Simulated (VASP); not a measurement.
# CoSi: structure and properties in VASP

Aim: relax CoSi with PBEsol + D3(BJ) + U, compute its properties on that cell and hold them against experiment. The steps: full relaxation (PBEsol + D3(BJ) + U), second relaxation, density, ELF and potential (PBEsol + D3(BJ) + U), band structure (PBEsol + D3(BJ) + U), total and projected DOS (PBEsol + D3(BJ) + U), vibrations at Γ (PBEsol + D3(BJ) + U) and independent-particle dielectric function (PBEsol + D3(BJ) + U). The start is a computed cell from the Materials Project.

Calculated with VASP 6.6.1; PBEsol with D3(BJ), DFT+U (Co d 4 eV), spin-polarised from a ferromagnetic start; plane waves and PAW (Co, Si).

**Measured values to reproduce.**

“Experimental and computational approaches to study the high temperature thermoelectric properties of novel topological semimetal CoSi” (2021, arxiv:2111.02189) reports for CoSi, B20 cubic, by powder XRD, Rietveld refinement (arc-melted polycrystalline ingot, 300 K): lattice constant a (cubic a) 4.445 Å.

### 1. The structure

Before any relaxation, the start is as follows. Symmetry: P2_13, No. 198, cubic system. The conventional cell has a = 4.383 Å, b = 4.383 Å, c = 4.383 Å, α = 90.00°, β = 90.00°, γ = 90.00°. Nearest to Co lie 7 Si at 2.30 to 2.40 Å. Si has 7 Co at 2.30 to 2.40 Å nearest. Farther neighbours are not listed.

### 2. Full relaxation (PBEsol + D3(BJ) + U)

The start need not lie at this functional's minimum. ISIF = 3 frees volume, shape and positions, and EDIFFG sets the threshold on forces and stress at which the search stops. PBEsol restores the gradient expansion of exchange and is tuned for the cells of solids. A dispersion term adds the long-range attraction that semilocal functionals lack. D3 with Becke-Johnson damping keeps a finite attraction at short range. A Hubbard U penalises fractional filling of the localised shell, which semilocal functionals favour.

The input, INCAR:

```
SYSTEM = CoSi
PREC = Accurate
ENCUT = 400
EDIFF = 1E-06
NELM = 100
ISMEAR = 0
SIGMA = 0.05
LREAL = .FALSE.
ALGO = Normal
GGA = PS
IVDW = 12
NBANDS = 43
ISPIN = 2
MAGMOM = 2 2 2 2 0 0 0 0
LDAU = .TRUE.
LDAUTYPE = 2
LDAUL = 2 -1
LDAUU = 4 0
LDAUJ = 0 0
LDAUPRINT = 1
LASPH = .TRUE.
LMAXMIX = 4
LORBIT = 11
LWAVE = .FALSE.
LCHARG = .FALSE.
KPAR = 4
IBRION = 2
NSW = 60
ISIF = 3
EDIFFG = -0.01
```

The input, POSCAR:

```
CoSi
1.0
    4.3831181000      0.0000000000      0.0000000000
    0.0000000000      4.3831181000      0.0000000000
    0.0000000000      0.0000000000      4.3831181000
Co Si
4 4
Direct
    0.8540967100      0.6459032900      0.3540967100
    0.6459032900      0.3540967100      0.8540967100
    0.3540967100      0.8540967100      0.6459032900
    0.1459032900      0.1459032900      0.1459032900
    0.1565392900      0.3434607100      0.6565392900
    0.3434607100      0.6565392900      0.1565392900
    0.6565392900      0.1565392900      0.3434607100
    0.8434607100      0.8434607100      0.8434607100
```

The input, KPOINTS:

```
Automatic mesh
0
Gamma
5 5 5
0 0 0
```

The projector-augmented-wave data sets are Co and Si (PBE family, release 64).

On the command line:

```
$ mpirun -np 4 vasp_std
```

Log:

```text
[banner, memory and clock lines left out]
running    4 mpi-ranks, on    1 nodes
 distrk:  each k-point on    1 cores,    4 groups
 distr:  one band on    1 cores,    1 groups

 POSCAR found type information on POSCAR CoSi
 POSCAR found :  2 types and       8 ions
|                                                                             |
|               ----> ADVICE to this user running VASP <----                  |
|                                                                             |
|     You enforced a specific xc type in the INCAR file but a different       |
|     [... a line on the potential file left out ...]
|     I HOPE YOU KNOW WHAT YOU ARE DOING!                                     |
|                                                                             |

 LDA part: xc-table for (Slater+PW92), standard interpolation
 POSCAR, INCAR and KPOINTS ok, starting setup
 FFT: planning ... GRIDC
 FFT: planning ... GRID_SOFT
 FFT: planning ... GRID
 WAVECAR not read
 entering main loop
       N       E                     dE             d eps       ncg     rms          rms(c)
DAV:   1     0.323425590485E+03    0.32343E+03   -0.17701E+04  1892   0.114E+03
DAV:   2    -0.209959305857E+02   -0.34442E+03   -0.31977E+03  1892   0.284E+02
DAV:   3    -0.480850829544E+02   -0.27089E+02   -0.25459E+02  2085   0.964E+01
DAV:   4    -0.488198401440E+02   -0.73476E+00   -0.73009E+00  2277   0.155E+01
DAV:   5    -0.488427556809E+02   -0.22916E-01   -0.22906E-01  2338   0.245E+00    0.308E+01
DAV:   6    -0.531795331633E+02   -0.43368E+01   -0.47014E+01  2242   0.103E+02    0.236E+01
DAV:   7    -0.457091353241E+02    0.74704E+01   -0.24942E+01  2182   0.765E+01    0.765E+00
DAV:   8    -0.456885689499E+02    0.20566E-01   -0.16393E+00  2199   0.657E+00    0.377E+00
DAV:   9    -0.456598859685E+02    0.28683E-01   -0.86367E-02  2631   0.314E+00    0.143E+00
DAV:  10    -0.456632589656E+02   -0.33730E-02   -0.16166E-02  2556   0.103E+00    0.605E-01
DAV:  11    -0.456685694272E+02   -0.53105E-02   -0.61299E-03  2993   0.916E-01    0.254E-01
DAV:  12    -0.456695813929E+02   -0.10120E-02   -0.30098E-03  2492   0.390E-01    0.127E-01
DAV:  13    -0.456700862826E+02   -0.50489E-03   -0.52085E-04  2585   0.197E-01    0.108E-01
DAV:  14    -0.456703799234E+02   -0.29364E-03   -0.22584E-04  2698   0.130E-01    0.109E-01
DAV:  15    -0.456707233341E+02   -0.34341E-03   -0.15762E-04  2983   0.173E-01    0.101E-01
DAV:  16    -0.456713855225E+02   -0.66219E-03   -0.21659E-03  3033   0.810E-01    0.643E-02
DAV:  17    -0.456714095123E+02   -0.23990E-04   -0.62130E-04  2437   0.239E-01    0.469E-02
DAV:  18    -0.456714594816E+02   -0.49969E-04   -0.65813E-05  2780   0.137E-01    0.311E-02
DAV:  19    -0.456715163147E+02   -0.56833E-04   -0.14192E-04  3120   0.173E-01    0.170E-02
DAV:  20    -0.456715392322E+02   -0.22917E-04   -0.79928E-05  2959   0.930E-02    0.126E-02
DAV:  21    -0.456715489699E+02   -0.97377E-05   -0.21968E-05  2867   0.643E-02    0.816E-03
DAV:  22    -0.456715517780E+02   -0.28081E-05   -0.46112E-05  3100   0.111E-01    0.585E-03
DAV:  23    -0.456715531926E+02   -0.14146E-05   -0.26401E-05  2526   0.360E-02    0.467E-03
DAV:  24    -0.456715545788E+02   -0.13862E-05   -0.46781E-06  1920   0.446E-02    0.279E-03
DAV:  25    -0.456715546991E+02   -0.12031E-06   -0.40063E-06  1659   0.192E-02
   1 F= -.49278486E+02 E0= -.49276314E+02  d E =-.492785E+02  mag=     2.6526
 curvature:   0.00 expect dE= 0.000E+00 dE for cont linesearch  0.000E+00
 trial: gam= 0.00000 g(F)=  0.218E-01 g(S)=  0.561E+00 ort = 0.000E+00 (trialstep = 0.100E+01)
 search vector abs. value=  0.583E+00
 bond charge predicted
       N       E                     dE             d eps       ncg     rms          rms(c)
DAV:   1    -0.509654952214E+02   -0.52939E+01   -0.65366E+01  2146   0.911E+01    0.256E+01
DAV:   2    -0.515005738403E+02   -0.53508E+00   -0.41085E+01  2177   0.102E+02    0.196E+01
DAV:   3    -0.454283209931E+02    0.60723E+01   -0.18664E+01  2142   0.694E+01    0.462E+00
DAV:   4    -0.454235898624E+02    0.47311E-02   -0.13156E+00  2222   0.597E+00    0.338E+00
DAV:   5    -0.455581142969E+02   -0.13452E+00   -0.12667E-01  3136   0.487E+00    0.213E+00
DAV:   6    -0.456001058227E+02   -0.41992E-01   -0.21142E-01  2999   0.617E+00    0.118E+00
DAV:   7    -0.456178943508E+02   -0.17789E-01   -0.62648E-02  2409   0.246E+00    0.580E-01
DAV:   8    -0.456220229913E+02   -0.41286E-02   -0.33360E-03  2924   0.620E-01    0.272E-01
DAV:   9    -0.456235579132E+02   -0.15349E-02   -0.25864E-03  2690   0.480E-01    0.132E-01
DAV:  10    -0.456240675114E+02   -0.50960E-03   -0.12428E-03  2370   0.385E-01    0.548E-02
DAV:  11    -0.456240767651E+02   -0.92537E-05   -0.17140E-04  2165   0.151E-01    0.433E-02
DAV:  12    -0.456240977876E+02   -0.21023E-04   -0.30249E-05  2127   0.668E-02    0.245E-02
DAV:  13    -0.456241072271E+02   -0.94395E-05   -0.14378E-05  2843   0.436E-02    0.434E-03
DAV:  14    -0.456241079742E+02   -0.74713E-06   -0.74418E-06  1784   0.210E-02
   2 F= -.49623621E+02 E0= -.49623097E+02  d E =-.345135E+00  mag=    -0.0016
[... from here on, the cycles between the ionic steps are left out ...]
   3 F= -.49701393E+02 E0= -.49700855E+02  d E =-.422906E+00  mag=    -0.0000
   4 F= -.49713340E+02 E0= -.49712789E+02  d E =-.434854E+00  mag=    -0.0000
   5 F= -.49717315E+02 E0= -.49716769E+02  d E =-.438829E+00  mag=    -0.0000
   6 F= -.49717233E+02 E0= -.49716687E+02  d E =-.438747E+00  mag=    -0.0000
   7 F= -.49719379E+02 E0= -.49718845E+02  d E =-.214651E-02  mag=     0.0000
   8 F= -.49719694E+02 E0= -.49719168E+02  d E =-.246101E-02  mag=    -0.0000
   9 F= -.49720357E+02 E0= -.49719833E+02  d E =-.662828E-03  mag=    -0.0000
  10 F= -.49720612E+02 E0= -.49720088E+02  d E =-.918472E-03  mag=     0.0000
  11 F= -.49720612E+02 E0= -.49720087E+02  d E =-.917981E-03  mag=     0.0000
  12 F= -.49720611E+02 E0= -.49720087E+02  d E =-.917118E-03  mag=    -0.0000
 curvature:  -0.17 expect dE=-0.121E-04 dE for cont linesearch -0.705E-06
 ZBRENT: accuracy reached
 trial: gam= 0.05286 g(F)=  0.582E-04 g(S)=  0.127E-04 ort =-0.145E-03 (trialstep = 0.678E+00)
 search vector abs. value=  0.698E-04
 bond charge predicted
       N       E                     dE             d eps       ncg     rms          rms(c)
DAV:   1    -0.458580249912E+02    0.30240E-03   -0.14322E-03  1892   0.176E-01    0.225E-02
DAV:   2    -0.458580298790E+02   -0.48877E-05   -0.71284E-05  2824   0.105E-01    0.225E-02
DAV:   3    -0.458580229602E+02    0.69187E-05   -0.21184E-05  2180   0.677E-02    0.557E-03
DAV:   4    -0.458580227186E+02    0.24165E-06   -0.10751E-06  1102   0.910E-03
  13 F= -.49720641E+02 E0= -.49720117E+02  d E =-.304436E-04  mag=    -0.0000
 trial-energy change:   -0.000030  1 .order   -0.000031   -0.000043   -0.000019
 step:   1.2097(harm=  1.2097)  dis= 0.00058  next Energy=   -49.720649 (dE=-0.383E-04)
 reached required accuracy - stopping structural energy minimisation
```

Wall time 2.9 min (4 MPI ranks of Intel Xeon Platinum 8259CL at 2.50GHz (Skylake/Cascade Lake), shared host); peak memory 0.9 GiB.

Lines that name or quote the potential files are left out of all logs, and their timing lines are given in words.

(Part 1 of 8 ends here.)

[Lines on the potential files, build, host, timing and source positions are cut from VASP's logs without a mark.]

[Logs are printed without paths, hosts, clocks, repeated set-up lines and the standing remarks that a program may print on its own settings, such as how far it seeks lower states.]

[Hosts, paths, dates, database ids (printed as entryN), source tags and the programs' standing remarks are cut or masked in the printed files.]

[A measured line is paired with the nearest computed mode of its activity, which favours agreement.]

[In band tables of VASP the shares of atoms and orbitals are scaled to a sum of 1 inside the atoms' spheres.]
